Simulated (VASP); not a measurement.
# Nb4HRh4 (P2/m) in VASP: single point with r2SCAN

Aim: the single point of Nb4HRh4 with r2SCAN.

All numbers are computed with VASP 6.6.1; they aren't measurements. Logs are shortened: lines on timing, memory, paths and dates and some standing lists are left out, and cuts for length are marked.

**1. The cell of the first run**

Symmetry: P2/m, No. 10, monoclinic system. The conventional cell has a = 4.630 Å, b = 5.566 Å, c = 4.953 Å, α = 90.00°, β = 91.10°, γ = 90.00°. Within 3.0 Å of Nb (site symmetry m) lie 1 H at 2.02 Å and 8 Rh at 2.77 to 2.87 Å and 4 Nb at 2.78 to 2.93 Å. Nb (site symmetry m) has 8 Rh at 2.74 to 2.89 Å and 10 Nb at 2.78 to 4.07 Å and 2 H at 3.39 Å within 4.1 Å. Within 3.0 Å of Rh (site symmetry 1) lie 1 H at 2.02 Å and 8 Nb at 2.74 to 2.89 Å and 4 Rh at 2.75 to 2.98 Å. H (site symmetry 2/m) has 4 Rh at 2.02 Å and 2 Nb at 2.02 Å within 2.7 Å.

**2. Single point, r2SCAN**

POSCAR reads:

```
Nb4HRh4
1.0
    4.6297978538      0.0000000000     -0.0456355800
    0.0000000000      5.5657869388      0.0000000000
   -0.0463440586      0.0000000000      4.9528527992
Nb Rh H
4 4 1
Direct
    0.2317049920      0.0000000000      0.1761992134
    0.2286831917      0.5000000000      0.1959679892
    0.7168417906      0.0000000000      0.8238007866
    0.7198635908      0.5000000000      0.8040320108
    0.2218196877      0.2526927501      0.6819573213
    0.2218196877      0.7473072499      0.6819573213
    0.7267270948      0.2526927501      0.3180426787
    0.7267270948      0.7473072499      0.3180426787
   -0.0257266087      0.0000000000      0.5000000000
```

INCAR.step1 reads:

```
ALGO     = Normal         # electronic algorithm
EDIFF    = 1E-5           # SCF threshold, eV
ENCUT    = 550            # plane-wave cutoff, eV
GGA      = PE             # functional
GGA_COMPAT= F            
ISMEAR   = 0              # smearing method
LASPH    = T              # aspherical terms in the spheres
LCHARG   = F              # write CHGCAR
LREAL    = F              # projectors in reciprocal space
LWAVE    = T              # write WAVECAR
NBANDS   = 66             # bands
NELM     = 120            # most SCF steps
PREC     = Accurate       # precision mode
SIGMA    = 0.1            # smearing width, eV
```

INCAR.step2 reads:

```
ALGO     = Normal         # electronic algorithm
EDIFF    = 1E-6           # SCF threshold, eV
ENCUT    = 550            # plane-wave cutoff, eV
GGA_COMPAT= F            
ISIF     = 2              # what is computed and relaxed
ISMEAR   = 0              # smearing method
ISTART   = 1            
LASPH    = T              # aspherical terms in the spheres
LCHARG   = T              # write CHGCAR
LELF     = T              # ELF
LMIXTAU  = T            
LREAL    = F              # projectors in reciprocal space
LVHAR    = T            
LWAVE    = F              # write WAVECAR
METAGGA  = R2SCAN         # meta-GGA
NBANDS   = 66             # bands
NELM     = 120            # most SCF steps
PREC     = Accurate       # precision mode
SIGMA    = 0.1            # smearing width, eV
```

KPOINTS reads:

```
k-points
0
Gamma
  4 4 4
```

Potentials or basis: VASP PAW PBE potentials, release 64 (Nb_sv, Rh_pv, H).

On the command line:

```console
> cat potpaw_PBE.64/Nb_sv/POTCAR potpaw_PBE.64/Rh_pv/POTCAR potpaw_PBE.64/H/POTCAR > POTCAR
> cp INCAR.step1 INCAR
> mpirun -np 1 vasp_std > vasp.out
> cp INCAR.step2 INCAR
> mpirun -np 1 vasp_std > vasp.out
```

OUTCAR:

```text
EDIFF = 1E-6
   ENCUT = 550
   ISIF = 2
   ISMEAR = 0
   ISTART = 1
   LASPH = T
   LREAL = F
   METAGGA = R2SCAN
   NELM = 120
   PREC = Accurate

 ion  position               nearest neighbor table
   1  0.232  0.000  0.176-   7 2.77   8 2.77   2 2.78   2 2.78   6 2.82   5 2.82   7 2.83   8 2.83
                             3 2.87   6 2.87   5 2.87   3 2.93
   2  0.229  0.500  0.196-   7 2.74   8 2.74   5 2.77   6 2.77   7 2.78   8 2.78   1 2.78   1 2.78
                             6 2.89   5 2.89   4 3.02   4 3.02
   3  0.717  0.000  0.824-   5 2.77   6 2.77   4 2.78   4 2.78   8 2.82   7 2.82   5 2.83   6 2.83
                             1 2.87   8 2.87   7 2.87   1 2.93
   4  0.720  0.500  0.804-   5 2.74   6 2.74   7 2.77   8 2.77   5 2.78   6 2.78   3 2.78   3 2.78
                             7 2.89   8 2.89   2 3.02   2 3.02
   5  0.222  0.253  0.682-   9 2.02   4 2.74   6 2.75   3 2.77   2 2.77   4 2.78   6 2.81   1 2.82
                             3 2.83   1 2.87   7 2.89   2 2.89   7 2.98
   6  0.222  0.747  0.682-   9 2.02   4 2.74   5 2.75   3 2.77   2 2.77   4 2.78   5 2.81   1 2.82
                             3 2.83   1 2.87   8 2.89   2 2.89   8 2.98
   7  0.727  0.253  0.318-   9 2.02   2 2.74   8 2.75   1 2.77   4 2.77   2 2.78   8 2.81   3 2.82
                             1 2.83   3 2.87   5 2.89   4 2.89   5 2.98
   8  0.727  0.747  0.318-   9 2.02   2 2.74   7 2.75   1 2.77   4 2.77   2 2.78   7 2.81   3 2.82
                             1 2.83   3 2.87   6 2.89   4 2.89   6 2.98
   9  0.974  0.000  0.500-   5 2.02   6 2.02   7 2.02   8 2.02

  LATTYP: Found a simple monoclinic cell.
 ALAT       =     4.6300227616
 B/A-ratio  =     1.2021079000
 C/A-ratio  =     1.0697721958
 COS(beta)  =    -0.0192121961

  Lattice vectors:

 A1 = (   4.6297978538,   0.0000000000,  -0.0456355800)
 A2 = (   0.0000000000,   5.5657869388,   0.0000000000)
 A3 = (  -0.0463440586,   0.0000000000,   4.9528527992)

Analysis of symmetry for initial positions (statically):
=====================================================================
 Subroutine PRICEL returns:
 Original cell was already a primitive cell.

 Routine SETGRP: Setting up the symmetry group for a
 simple monoclinic supercell.

 Subroutine GETGRP returns: Found  4 space group operations
 (whereof  2 operations were pure point group operations)
 out of a pool of  4 trial point group operations.

The static configuration has the point symmetry C_1h.
 The point group associated with its full space group is C_2h.

Analysis of symmetry for dynamics (positions and initial velocities):
=====================================================================
 Subroutine PRICEL returns:
 Original cell was already a primitive cell.

 Routine SETGRP: Setting up the symmetry group for a
 simple monoclinic supercell.

 Subroutine GETGRP returns: Found  4 space group operations
 (whereof  2 operations were pure point group operations)
 out of a pool of  4 trial point group operations.

The dynamic configuration has the point symmetry C_1h.
 The point group associated with its full space group is C_2h.

 Subroutine INISYM returns: Found  4 space group operations
 (whereof  2 operations are pure point group operations),
 and found     1 'primitive' translations

----------------------------------------------------------------------------------------

                                     Primitive cell

  volume of cell :     127.6157

  direct lattice vectors                    reciprocal lattice vectors
     4.629797854  0.000000000 -0.045635580     0.216012075  0.000000000  0.002021234
     0.000000000  5.565786939  0.000000000     0.000000000  0.179669113  0.000000000
    -0.046344059  0.000000000  4.952852799     0.001990335  0.000000000  0.201922464

  length of vectors
     4.630022762  5.565786939  4.953069616     0.216021531  0.179669113  0.201932273

  position of ions in fractional coordinates (direct lattice)
     0.231704992  0.000000000  0.176199213
     0.228683192  0.500000000  0.195967989
     0.716841791  0.000000000  0.823800787
     0.719863591  0.500000000  0.804032011
     0.221819688  0.252692750  0.681957321
     0.221819688  0.747307250  0.681957321
     0.726727095  0.252692750  0.318042679
     0.726727095  0.747307250  0.318042679
     0.974273391  0.000000000  0.500000000

  ion indices of the primitive-cell ions
   primitive index   ion index
                 1           1
                 2           2
                 3           3
                 4           4
                 5           5
                 6           6
                 7           7
                 8           8
                 9           9

----------------------------------------------------------------------------------------

 KPOINTS: k-points

Automatic generation of k-mesh.
 Grid dimensions read from file:
 generate k-points for:    4    4    4

 Generating k-lattice:

  Cartesian coordinates                     Fractional coordinates (reciprocal lattice)
     0.054003019  0.000000000  0.000505309     0.250000000  0.000000000  0.000000000
     0.000000000  0.044917278  0.000000000     0.000000000  0.250000000  0.000000000
     0.000497584  0.000000000  0.050480616     0.000000000  0.000000000  0.250000000

  Length of vectors
     0.054005383  0.044917278  0.050483068

  Shift w.r.t. Gamma in fractional coordinates (k-lattice)
     0.000000000  0.000000000  0.000000000

 Subroutine IBZKPT returns following result:
 ===========================================

 Found     30 irreducible k-points:

 Following reciprocal coordinates:
            Coordinates               Weight
  0.000000  0.000000  0.000000      1.000000
  0.250000  0.000000 -0.000000      2.000000
  0.500000  0.000000 -0.000000      1.000000
  0.000000  0.250000  0.000000      2.000000
  0.250000  0.250000 -0.000000      4.000000
  0.500000  0.250000 -0.000000      2.000000
[... 16 lines left out ...]
  0.250000  0.000000  0.500000      2.000000
  0.500000  0.000000  0.500000      1.000000
 [... further k-points ...]
   k-points           NKPTS =     30   k-points in BZ     NKDIM =     30   number of bands    NBANDS=     66
   number of dos      NEDOS =    301   number of ions     NIONS =      9
   total plane-waves  NPLWV =  69120
   dimension x,y,z NGX =    36 NGY =   48 NGZ =   40
   dimension x,y,z NGXF=    72 NGYF=   96 NGZF=   80
   ions per type =               4   4   1
   NGX,Y,Z   is equivalent  to a cutoff of  12.93, 14.34, 13.43 a.u.
   NGXF,Y,Z  is equivalent  to a cutoff of  25.85, 28.67, 26.85 a.u.
 SYSTEM =  unknown system
   PREC   = accura    normal or accurate (medium, high low for compatibility)
   ISTART =      1    job   : 0-new  1-cont  2-samecut
   ICHARG =      0    charge: 1-file 2-atom 10-const
   ISPIN  =      1    spin polarized calculation?
   LNONCOLLINEAR =      F non collinear calculations
   LSORBIT =      F    spin-orbit coupling
   LASPH  =      T    aspherical Exc in radial PAW
   ENCUT  =  550.0 eV  40.42 Ry    6.36 a.u.   8.85 10.64  9.47*2*pi/ulx,y,z
   NELM   =    120;   NELMIN=  2; NELMDL=  0     # of ELM steps
   EDIFF  = 0.1E-05   stopping-criterion for ELM
   LREAL  =      F    real-space projection
   EDIFFG = 0.1E-04   stopping-criterion for IOM
   NSW    =      0    number of steps for IOM
   IBRION =     -1    ionic relax: 0-MD 1-quasi-New 2-CG
   NFREE  =      0    steps in history (QN), initial steepest desc. (CG)
   ISIF   =      2    stress and relaxation
   ISYM   =      2    0-nonsym 1-usesym 2-fastsym
   POTIM  = 0.5000    time-step for ionic-motion
   TEBEG  =    0.0;   TEEND  =   0.0 temperature during run
   PSTRESS=    0.0 pullay stress
   NELECT =     113.0000    total number of electrons
   NUPDOWN=      -1.0000    fix difference up-down
   EMIN   =  10.00;   EMAX   =-10.00  energy-range for DOS
   EFERMI =   0.00;   METHOD = LEGACY
   ISMEAR =     0;   SIGMA  =   0.10  broadening in eV -4-tet -1-fermi 0-gaus
   EFERMI_NEDOS =   21; number of points for ismear=-14 and -15
   IALGO  =     38    algorithm
   IMIX   =      4    mixing-type and parameters
     AMIX     =   0.40;   BMIX     =  1.00
     AMIX_MAG =   1.60;   BMIX_MAG =  1.00
  volume/ion in A,a.u.               =      14.18        95.69
  Fermi-wavevector in a.u.,A,eV,Ry     =   1.572050  2.970744 33.624633  2.471341
  Thomas-Fermi vector in A             =   2.673542
   LORBIT       =      0    0 simple, 1 ext, 2 COOP (PROOUT), +10 PAW based schemes
   METAGGA = R2SCAN    functional components
   LHFCALC =     F    Hartree Fock is set to
   AEXX    =    0.0000 exact exchange contribution
   IVDW    =     0    specifies the selected vdW correction
   LEPSILON=     F    determine dielectric tensor
   LRPA    =     F    only Hartree local field effects (RPA)
 non-spin polarized calculation
 Gauss-broadening in eV      SIGMA  =   0.10
  energy-cutoff  :      550.00
  volume of cell :      127.62
 maximum number of plane-waves:      3768
   NGX = 17   NGY = 21   NGZ = 19

 number of electron     113.0000014 magnetization

 Free energy of the ion-electron system (eV)
  ---------------------------------------------------
  ext. energy  EPLUGINS =         0.00000000
  ---------------------------------------------------
  free energy    TOTEN  =      -202.79297226 eV

  energy without entropy =     -202.75595540  energy(sigma->0) =     -202.77446383

 E-fermi :  11.6955     XC(G=0): -14.3816

 val. band max:       11.6836685858   @ k =   0.0000   0.5000   0.2500
 cond. band min:      11.6965272649   @ k =   0.0000   0.2500   0.0000
 fundamental gap:      0.0128586791
 Fermi energy:        11.6954860966

 k-point     1 :       0.0000    0.0000    0.0000
  band No.  band energies     occupation
      1     -45.1340      2.00000
      2     -45.0654      2.00000
      3     -44.9348      2.00000
      4     -44.8401      2.00000
      5     -36.3392      2.00000
      6     -36.3182      2.00000
[... 1645 lines left out ...]
     65      13.9635      0.00000
     66      14.1095      0.00000

 [... further k-points ...]

------------------------ aborting loop because EDIFF is reached ----------------------------------------

  FORCE on cell =-STRESS in cart. coord.  units (eV):
  Direction    XX          YY          ZZ          XY          YZ          ZX
  --------------------------------------------------------------------------------------
  -------------------------------------------------------------------------------------
  Total        0.1533331      0.2104996      0.1691567      0.0000000      0.0000000     -0.0510431
  in kB        1.9250523      2.6427612      2.1237125      0.0000000      0.0000000     -0.6408308
  external PRESSURE =       2.2305087 kB  Pullay stress =       0.0000000 kB

 VOLUME and BASIS-vectors are now :
 -----------------------------------------------------------------------------
  energy-cutoff  :      550.00
  volume of cell :      127.62
      direct lattice vectors                 reciprocal lattice vectors
     4.629797854  0.000000000 -0.045635580     0.216012075  0.000000000  0.002021234
     0.000000000  5.565786939  0.000000000     0.000000000  0.179669113  0.000000000
    -0.046344059  0.000000000  4.952852799     0.001990335  0.000000000  0.201922464

 POSITION                                       TOTAL-FORCE (eV/Angst)
 -----------------------------------------------------------------------------------
      1.06458      0.00000      0.86211         0.026325      0.000000     -0.035212
      1.04967      2.78289      0.96016         0.005390      0.000000      0.002784
      3.28065      0.00000      4.04745        -0.026325      0.000000      0.035212
      3.29556      2.78289      3.94940        -0.005390      0.000000     -0.002784
      0.99538      1.40643      3.36751         0.008308     -0.005589      0.014377
      0.99538      4.15935      3.36751         0.008308      0.005589      0.014377
      3.34986      1.40643      1.54205        -0.008308     -0.005589     -0.014377
      3.34986      4.15935      1.54205        -0.008308      0.005589     -0.014377
      4.48752      0.00000      2.43196         0.000000      0.000000      0.000000
 -----------------------------------------------------------------------------------
    total drift:                                0.000028      0.000000     -0.000005

  FREE ENERGIE OF THE ION-ELECTRON SYSTEM (eV)
  ---------------------------------------------------
  free  energy   TOTEN  =      -202.7929722613 eV

  energy  without entropy=     -202.7559553997  energy(sigma->0) =     -202.77446383
```

Run time: 28 min. Hardware: 1 thread of Intel Xeon 8259CL, shared host; peak memory 0.42 GiB.

Results:

* Free energy: -202.7930 eV
* Pressure: 0.2 GPa
* Largest force: 0.044 eV/Å
* Band gap on the k mesh: zero (an odd number of electrons rules out a gap without spin polarisation)

Forces on the atoms (eV/Å):
```
Nb   0.026  0.000 -0.035
Nb   0.005  0.000  0.003
Nb  -0.026  0.000  0.035
Nb  -0.005  0.000 -0.003
Rh   0.008 -0.006  0.014
Rh   0.008  0.006  0.014
Rh  -0.008 -0.006 -0.014
Rh  -0.008  0.006 -0.014
H    0.000  0.000  0.000
```

Stress tensor (GPa, compression positive):
```
 0.19  0.00 -0.06
 0.00  0.26  0.00
-0.06  0.00  0.21
```

Levels at points of the mesh, in eV from the Fermi level:
| k point | band 54 | band 55 | band 56 | band 57 | band 58 | band 59 |
| --- | --- | --- | --- | --- | --- | --- |
| (0.00, 0.00, 0.00) | -0.84 | -0.71 | -0.69 | -0.53 | -0.27 | 0.45 |
| (0.50, 0.00, 0.00) | -0.92 | -0.92 | -0.86 | 0.24 | 0.33 | 0.93 |
| (0.00, 0.50, 0.00) | -1.20 | -1.03 | -0.93 | 0.23 | 0.43 | 0.93 |
| (0.50, 0.50, 0.00) | -0.55 | -0.31 | -0.10 | 0.24 | 0.56 | 0.86 |
| (0.00, 0.00, 0.50) | -0.91 | -0.86 | -0.25 | -0.13 | -0.08 | 0.10 |
| (0.50, 0.00, 0.50) | -1.04 | 0.35 | 0.79 | 0.83 | 1.09 | 1.31 |
| (0.00, 0.50, 0.50) | -0.40 | -0.08 | 0.15 | 0.68 | 0.78 | 0.92 |
| (0.50, 0.50, 0.50) | -0.77 | -0.63 | -0.61 | 0.37 | 0.49 | 0.64 |

Caveat: the PAW data sets were made with another functional, which shifts forces and pressure a little.
